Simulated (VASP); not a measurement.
## Nb2CS2: work function with PBEsol

Slab: Nb2CS2, a slab with vacuum.

```
S Nb C
1.0
     3.27400    0.00000    0.00000
    -1.63700    2.83536    0.00000
     0.00000    0.00000   28.75109
S Nb C
4 4 2
Direct
  0.00000 0.00000 0.26086
  0.33333 0.66667 0.44391
  0.66667 0.33333 0.55609
  0.00000 0.00000 0.73914
  0.33333 0.66667 0.31636
  0.00000 0.00000 0.38840
  0.00000 0.00000 0.61160
  0.66667 0.33333 0.68364
  0.66667 0.33333 0.35238
  0.33333 0.66667 0.64762
```

```json
{
  "Program": "VASP 6.6.1",
  "Task": "work function",
  "Functional": "PBEsol",
  "Potentials or basis": "VASP PAW PBE potentials, release 64 (S, Nb_sv, C)",
  "Cutoff": "520 eV",
  "k mesh": "7 × 7 × 1",
  "Occupations": "fermi-dirac, width 0.05 eV",
  "Spin": "no spin polarisation",
  "Dipole correction": "yes",
  "Further INCAR settings": "ALGO = Normal; EDIFF = 1e-06"
}
```

The largest force is 3.405 eV/Å and the band gap on the k mesh is none (metal or under the smearing width). The work function of the upper face is 5.88 eV and the work function of the lower face is 5.88 eV.

Forces on the atoms (eV/Å):
```
S    0.000  0.000 -0.719
S    0.000  0.000  0.723
S    0.000  0.000 -0.723
S    0.000  0.000  0.719
Nb   0.000  0.000 -3.386
Nb   0.000  0.000  3.405
Nb   0.000  0.000 -3.405
Nb   0.000  0.000  3.386
C    0.000  0.000 -0.020
C    0.000  0.000  0.020
```

Levels at points of the mesh, in eV from the Fermi level:
```csv
k point,band 40,band 41,band 42,band 43,band 44,band 45
"(0.00, 0.00, 0.00)",-1.15,0.14,0.14,0.17,0.17,0.69
```

Run time: 2.3 min on 1 thread of AMD EPYC 9R45 (Zen 5), with other jobs on the host, peak memory 0.35 GiB.

Caveat: the PAW data sets were made with another functional, which shifts forces and pressure a little.
